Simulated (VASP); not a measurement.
# MgSi10N16 (a cell with a defect) in VASP: settings compared, part 2 of 2

VASP 6.6.1. Earlier steps stand in the parts before.

**3. Single point, PBE**

INCAR reads:

```
ALGO = Normal
EDIFF = 1E-6
ENCUT = 520
GGA = PE
GGA_COMPAT = False
ISIF = 2
ISMEAR = -1
LASPH = True
LCHARG = False
LREAL = False
LWAVE = False
NBANDS = 80
NELECT = 128.0
NELM = 120
PREC = Accurate
SIGMA = 0.01
```

KPOINTS reads:

```
Automatic mesh
0
Gamma
  1 1 1
  0.25 0.25 0.25
```

POSCAR reads:

```
MgSi10N16
1.0
    7.6639217100      0.0000000000      0.0000000000
   -3.8319608600      6.6371509000      0.0000000000
    0.0000000000      0.0000000000      5.8525451500
Si Mg N
10 1 16
Direct
    0.2452393696      0.8480672031      0.3671677783
    0.8316208964      0.6066357479      0.1274599308
    0.1672756326      0.3815191244      0.3785170286
    0.5193313409      0.6342637170      0.3798602049
    0.7485600564      0.1639112951      0.1285122935
    0.2352843106      0.8442741599      0.8793890296
    0.8402758137      0.6140806592      0.6258280639
    0.1664255049      0.3904163155      0.8831055323
    0.5265202965      0.6625389518      0.8823149361
    0.7612225269      0.1611135585      0.6264901690
    0.4464748469      0.2522837020     -0.3129488031
    0.3011667175      0.6512955732      0.3686172331
    0.7190991202      0.3638326198      0.1213798410
    0.9775266943      0.7120080696      0.3756599810
    0.3051239564      0.9742819016      0.1216023084
    0.6686713651      0.7058274056      0.1336924329
    0.3798073567      0.3750872984      0.4040093565
    0.0253238058      0.2846393021      0.1291826002
    0.6824345240      0.0316453555      0.3782832842
    0.2957302751      0.6562305220      0.8686971001
    0.7318742490      0.3665627069      0.6306198253
    0.9721140351      0.7155469375      0.8771840060
    0.2980538250      0.9660036508      0.6252059414
    0.6675691115      0.7005748506      0.6279876371
    0.3839269485      0.3973741203      0.9033186186
    0.0300232255      0.2833994629      0.6311671086
    0.6797645711      0.0238991101      0.8762539833
```

Potentials or basis: VASP PAW PBE potentials, release 64 (Si, Mg, N).

The run is started by

```bash
$ cat potpaw_PBE.64/Si/POTCAR potpaw_PBE.64/Mg/POTCAR potpaw_PBE.64/N/POTCAR > POTCAR
$ mpirun -np 1 vasp_std > vasp.out
```

OUTCAR:

```text
EDIFF = 1E-6
   ENCUT = 520
   GGA = PE
   ISIF = 2
   ISMEAR = -1
   LASPH = True
   LREAL = False
   NELECT = 128.0
   NELM = 120
   PREC = Accurate

 ion  position               nearest neighbor table
   1  0.245  0.848  0.367-  15 1.66  23 1.70  12 1.76  14 1.78   6 2.86   6 3.00   7 3.09   2 3.09
                            11 3.27
   2  0.832  0.607  0.127-  13 1.61  16 1.76  22 1.76  14 1.76   4 2.91   7 2.92   7 2.94   9 2.95
                             6 3.06   1 3.09   5 3.12
   3  0.167  0.382  0.379-  17 1.66  18 1.75  26 1.75  12 1.79   4 2.41   8 2.90   8 2.95  10 3.06
                             5 3.14  11 3.31
   4  0.519  0.634  0.380-  17 1.73  12 1.74  16 1.75  24 1.76   3 2.41   2 2.91   9 2.92   7 2.92
                             9 2.95  11 3.24
   5  0.749  0.164  0.129-  13 1.66  19 1.71  27 1.74  18 1.84  10 2.92  10 2.94   2 3.12   8 3.13
                             3 3.14
   6  0.235  0.844  0.879-  15 1.66  23 1.69  20 1.72  22 1.75   1 2.86  11 2.93   1 3.00   7 3.02
                             2 3.06
   7  0.840  0.614  0.626-  21 1.65  22 1.73  14 1.74  24 1.75   2 2.92   4 2.92  11 2.93   2 2.94
[... 248 lines left out ...]
 k-point     1 :       0.2500    0.2500    0.2500
  band No.  band energies     occupation
      1     -12.3400      2.00000
      2     -11.6536      2.00000
      3     -11.1704      2.00000
      4     -11.0406      2.00000
      5     -10.4869      2.00000
      6     -10.1855      2.00000
[... 463 lines left out ...]
     75      12.1732      0.00000
     76      12.2718      0.00000
 [bands above 76 left out]

------------------------ aborting loop because EDIFF is reached ----------------------------------------

  FORCE on cell =-STRESS in cart. coord.  units (eV):
  Direction    XX          YY          ZZ          XY          YZ          ZX
  --------------------------------------------------------------------------------------
  -------------------------------------------------------------------------------------
  Total       87.3342207     72.9365301     62.4059191      2.0088514      1.3939274     -1.2520169
  in kB      470.0212657    392.5347923    335.8604318     10.8113735      7.5019336     -6.7381901
  external PRESSURE =     399.4721633 kB  Pullay stress =       0.0000000 kB

 VOLUME and BASIS-vectors are now :
 -----------------------------------------------------------------------------
  energy-cutoff  :      520.00
  volume of cell :      297.70
      direct lattice vectors                 reciprocal lattice vectors
     7.663921710  0.000000000  0.000000000     0.130481500  0.075333529  0.000000000
    -3.831960860  6.637150900  0.000000000     0.000000000  0.150667058  0.000000000
     0.000000000  0.000000000  5.852545150     0.000000000  0.000000000  0.170865833

 POSITION                                       TOTAL-FORCE (eV/Angst)
 -----------------------------------------------------------------------------------
     -1.37027      5.62875      2.14887        -0.065572     -0.096381      0.030755
      4.04887      4.02633      0.74596         0.001841     -0.052827     -0.015839
     -0.17998      2.53220      2.21529        -0.017191      0.043565      0.009444
      1.54964      4.20970      2.22315         0.048194      0.133132      0.046984
      5.10880      1.08790      0.75212         0.042268     -0.028844     -0.045492
     -1.43202      5.60358      5.14666        -0.036552      0.017270      0.061761
[... 19 lines left out ...]
     -0.85588      1.88097      3.69393        -0.012031     -0.040084      0.077226
      5.11808      0.15862      5.12832         0.072369     -0.040012      0.059121
 -----------------------------------------------------------------------------------
    total drift:                               -0.000624      0.000074     -0.000361

  FREE ENERGIE OF THE ION-ELECTRON SYSTEM (eV)
  ---------------------------------------------------
  free  energy   TOTEN  =      -168.5498620498 eV

  energy  without entropy=     -168.5498620498  energy(sigma->0) =     -168.54986205
```

OSZICAR:

```text
N       E                     dE             d eps       ncg     rms          rms(c)
DAV:   1     0.714936909899E+03    0.71494E+03   -0.64202E+04   960   0.148E+03
DAV:   2    -0.151483894135E+03   -0.86642E+03   -0.83654E+03  1216   0.315E+02
DAV:   3    -0.209669252701E+03   -0.58185E+02   -0.57751E+02  1144   0.876E+01
DAV:   4    -0.210968434523E+03   -0.12992E+01   -0.12944E+01  1216   0.134E+01
DAV:   5    -0.210996271529E+03   -0.27837E-01   -0.27795E-01  1120   0.198E+00    0.429E+01
DAV:   6    -0.168904521264E+03    0.42092E+02   -0.16972E+02  1104   0.402E+01    0.186E+01
DAV:   7    -0.168824183306E+03    0.80338E-01   -0.94623E+00  1216   0.108E+01    0.935E+00
DAV:   8    -0.168568059396E+03    0.25612E+00   -0.90708E-01  1136   0.364E+00    0.376E+00
DAV:   9    -0.168539549572E+03    0.28510E-01   -0.18171E-01  1152   0.206E+00    0.685E-01
DAV:  10    -0.168546466354E+03   -0.69168E-02   -0.72399E-02  1160   0.101E+00    0.512E-01
DAV:  11    -0.168547719916E+03   -0.12536E-02   -0.88312E-03  1120   0.444E-01    0.293E-01
DAV:  12    -0.168549490202E+03   -0.17703E-02   -0.38502E-03  1088   0.231E-01    0.942E-02
DAV:  13    -0.168549829080E+03   -0.33888E-03   -0.58174E-04  1152   0.917E-02    0.404E-02
DAV:  14    -0.168549845874E+03   -0.16795E-04   -0.91191E-05  1136   0.410E-02    0.216E-02
DAV:  15    -0.168549857333E+03   -0.11458E-04   -0.48827E-05  1216   0.271E-02    0.118E-02
DAV:  16    -0.168549860722E+03   -0.33889E-05   -0.68308E-06  1120   0.109E-02    0.756E-03
DAV:  17    -0.168549862103E+03   -0.13809E-05   -0.21348E-06   808   0.531E-03    0.414E-03
DAV:  18    -0.168549862050E+03    0.52891E-07   -0.12370E-06   768   0.486E-03
   1 F= -.16854986E+03 E0= -.16854986E+03  d E =-.103720E-12
```

It took 6.8 min on 1 thread of Intel Xeon 8259CL, shared host; peak memory 0.46 GiB.

What came out:

* Free energy: -168.5499 eV
* Largest force: 0.989 eV/Å

Forces on the atoms (eV/Å):
```
Si  -0.066 -0.096  0.031
Si   0.002 -0.053 -0.016
Si  -0.017  0.044  0.009
Si   0.048  0.133  0.047
Si   0.042 -0.029 -0.045
Si  -0.037  0.017  0.062
Si   0.015 -0.041  0.028
Si  -0.035  0.099  0.020
Si   0.050  0.102  0.039
Si   0.085 -0.033  0.050
Mg  -0.441  0.250 -0.850
N   -0.038  0.015  0.101
N    0.018 -0.087 -0.037
N    0.072 -0.044 -0.007
N   -0.035 -0.009  0.026
N    0.049 -0.004  0.086
N    0.057 -0.032  0.032
N   -0.029 -0.054  0.086
N    0.030 -0.034  0.071
N   -0.065  0.070  0.099
N    0.080 -0.077 -0.064
N    0.092 -0.010  0.043
N   -0.034 -0.087 -0.047
N    0.058 -0.011  0.106
N    0.036  0.050 -0.006
N   -0.012 -0.040  0.077
N    0.072 -0.040  0.059
```

Caveat: the cell carries a net charge on a neutralising background, which shifts energy and pressure; the cell is charged against a uniform background, so pressure and absolute levels hang on convention.

**4. Single point, LDA**

INCAR reads:

```
ALGO     = Normal         # electronic algorithm
EDIFF    = 1E-6           # SCF threshold, eV
ENCUT    = 520            # plane-wave cutoff, eV
GGA      = CA             # functional
GGA_COMPAT= False        
ISIF     = 2              # what is computed and relaxed
ISMEAR   = -1             # smearing method
LASPH    = True           # aspherical terms in the spheres
LCHARG   = False          # write CHGCAR
LREAL    = False          # projectors in reciprocal space
LWAVE    = False          # write WAVECAR
NBANDS   = 80             # bands
NELECT   = 128.0        
NELM     = 120            # most SCF steps
PREC     = Accurate       # precision mode
SIGMA    = 0.01           # smearing width, eV
```

KPOINTS is that of step 3.

POSCAR reads:

```
MgSi10N16
1.0
    7.6639217100      0.0000000000      0.0000000000
   -3.8319608600      6.6371509000      0.0000000000
    0.0000000000      0.0000000000      5.8525451500
Si Mg N
10 1 16
Direct
    0.2295884000      0.8475508800      0.3864069400
    0.8268807300      0.5868818700      0.1330438500
    0.1793993900      0.4042341900      0.3694511900
    0.5336385500      0.6512205300      0.3706073300
    0.7682764200      0.1573221600      0.1311355800
    0.2150639800      0.8387540900      0.8750261000
    0.8146505300      0.5759787300      0.6303588800
    0.1789357200      0.4188153900      0.8668824500
    0.5499909800      0.6977334600      0.8706356200
    0.7576387100      0.1597822800      0.6273034600
    0.4475947900      0.2356418800     -0.0088973500
    0.3166406900      0.6744016500      0.3779306100
    0.7051531600      0.3383389500      0.1414477100
    0.9671772700      0.6693813000      0.3838047800
    0.2682316700      0.9666330900      0.1274984500
    0.6853358900      0.7076440300      0.1252896700
    0.3874035800      0.3918472800      0.3475468300
    0.0361663300      0.3073482700      0.1158247900
    0.6987951100      0.0249767800      0.3787381700
    0.3127496200      0.6828972200      0.8772240200
    0.6840789800      0.3297758000      0.6591647700
    0.9597541000      0.6711388200      0.8789660300
    0.2727478600      0.9742981800      0.6348661700
    0.6842350600      0.7089115700      0.6175756800
    0.3952084500      0.4263620600      0.8537617200
    0.0318223200      0.3113386400      0.6205630300
    0.6914258800      0.0109187400      0.8789227300
```

Potentials or basis: VASP PAW LDA potentials, release 64 (Si, Mg, N).

The run is started by

```bash
$ cat potpaw_LDA.64/Si/POTCAR potpaw_LDA.64/Mg/POTCAR potpaw_LDA.64/N/POTCAR > POTCAR
$ mpirun -np 1 vasp_std > vasp.out
```

It took 5.6 min on 1 thread of Intel Xeon 8259CL, shared host; peak memory 0.38 GiB.

The run converged. Its results:

* Free energy: -191.4654 eV
* Largest force: 0.460 eV/Å

Forces on the atoms (eV/Å):
```
Si  -0.064 -0.084  0.006
Si  -0.017 -0.031 -0.016
Si   0.027  0.033 -0.040
Si   0.055 -0.013  0.028
Si   0.016  0.066 -0.005
Si  -0.045 -0.054  0.031
Si  -0.045 -0.032  0.010
Si   0.050  0.050 -0.005
Si   0.052 -0.067  0.008
Si   0.005  0.053  0.001
Mg   0.017  0.094  0.031
N    0.010 -0.127  0.062
N    0.115  0.050 -0.186
N    0.047  0.034 -0.035
N    0.165 -0.231 -0.098
N   -0.086 -0.257  0.032
N   -0.273  0.363 -0.074
N   -0.095  0.058  0.104
N   -0.054  0.264 -0.019
N   -0.001 -0.103  0.043
N    0.288  0.111 -0.070
N    0.069  0.025  0.009
N    0.142 -0.388  0.032
N   -0.079 -0.285  0.055
N   -0.162  0.180  0.050
N   -0.075  0.057  0.060
N   -0.061  0.232 -0.015
```

Levels at points of the mesh, in eV from the Fermi level:
| k point | band 62 | band 63 | band 64 | band 65 | band 66 | band 67 |
| --- | --- | --- | --- | --- | --- | --- |
| (0.25, 0.25, 0.25) | -1.05 | -0.73 | -0.30 | 3.59 | 3.78 | 3.88 |

Caveat: the cell carries a net charge on a neutralising background, which shifts energy and pressure; the cell is charged against a uniform background, so pressure and absolute levels hang on convention.

**5. Single point, PBEsol**

INCAR reads:

```
SYSTEM = MgSi10N16
PREC = Accurate
ENCUT = 520
EDIFF = 1E-6
ISMEAR = -1
SIGMA = 0.01
LREAL = .False.
LASPH = .True.
NELM = 120
ALGO = Normal
ISIF = 2
LWAVE = .False.
LCHARG = .True.
GGA = PS
LELF = .True.
LVHAR = .True.
NBANDS = 80
NELECT = 128.0
GGA_COMPAT = .False.
```

KPOINTS is that of step 4.

POSCAR is that of step 4.

Potentials or basis: VASP PAW PBE potentials, release 64 (Si, Mg, N).

The run is started by

```bash
$ cat potpaw_PBE.64/Si/POTCAR potpaw_PBE.64/Mg/POTCAR potpaw_PBE.64/N/POTCAR > POTCAR
$ mpirun -np 1 vasp_std > vasp.out
```

Run time: 9.3 min. Hardware: 1 thread of Intel Xeon 8259CL, shared host; peak memory 0.46 GiB.

The run converged. Its results:

```yaml
Free_energy: -179.5194 eV
Largest_force: 0.125 eV/Å
```

Forces in eV/Å, atoms in the order of the input:
```
Si  -0.020 -0.107 -0.004
Si  -0.004  0.006 -0.015
Si  -0.115  0.043 -0.020
Si   0.031  0.056  0.039
Si   0.051  0.059 -0.056
Si  -0.033 -0.082  0.043
Si  -0.017  0.005 -0.023
Si  -0.104  0.040  0.007
Si   0.031 -0.030  0.021
Si   0.059  0.054  0.016
Mg   0.011  0.040 -0.019
N   -0.053 -0.026  0.068
N    0.040 -0.015 -0.071
N    0.081  0.068 -0.011
N    0.075 -0.073 -0.015
N   -0.041 -0.040  0.012
N    0.037  0.053 -0.084
N   -0.073 -0.038  0.094
N   -0.035 -0.007 -0.002
N   -0.020 -0.029  0.061
N    0.054 -0.014 -0.046
N    0.060  0.046 -0.007
N    0.067 -0.040  0.005
N   -0.021 -0.060  0.049
N    0.064  0.073 -0.070
N   -0.082 -0.047  0.048
N   -0.043  0.065 -0.020
```

Levels at points of the mesh, in eV from the Fermi level:
| k point | band 61 | band 62 | band 63 | band 64 | band 65 | band 66 | band 67 | band 68 |
| --- | --- | --- | --- | --- | --- | --- | --- | --- |
| (0.25, 0.25, 0.25) | -1.36 | -1.04 | -0.72 | -0.28 | 3.63 | 3.83 | 3.93 | 4.10 |

Caveat: the cell carries a net charge on a neutralising background, which shifts energy and pressure; the cell is charged against a uniform background, so pressure and absolute levels hang on convention; the PAW data sets were made with another functional, which shifts forces and pressure a little.
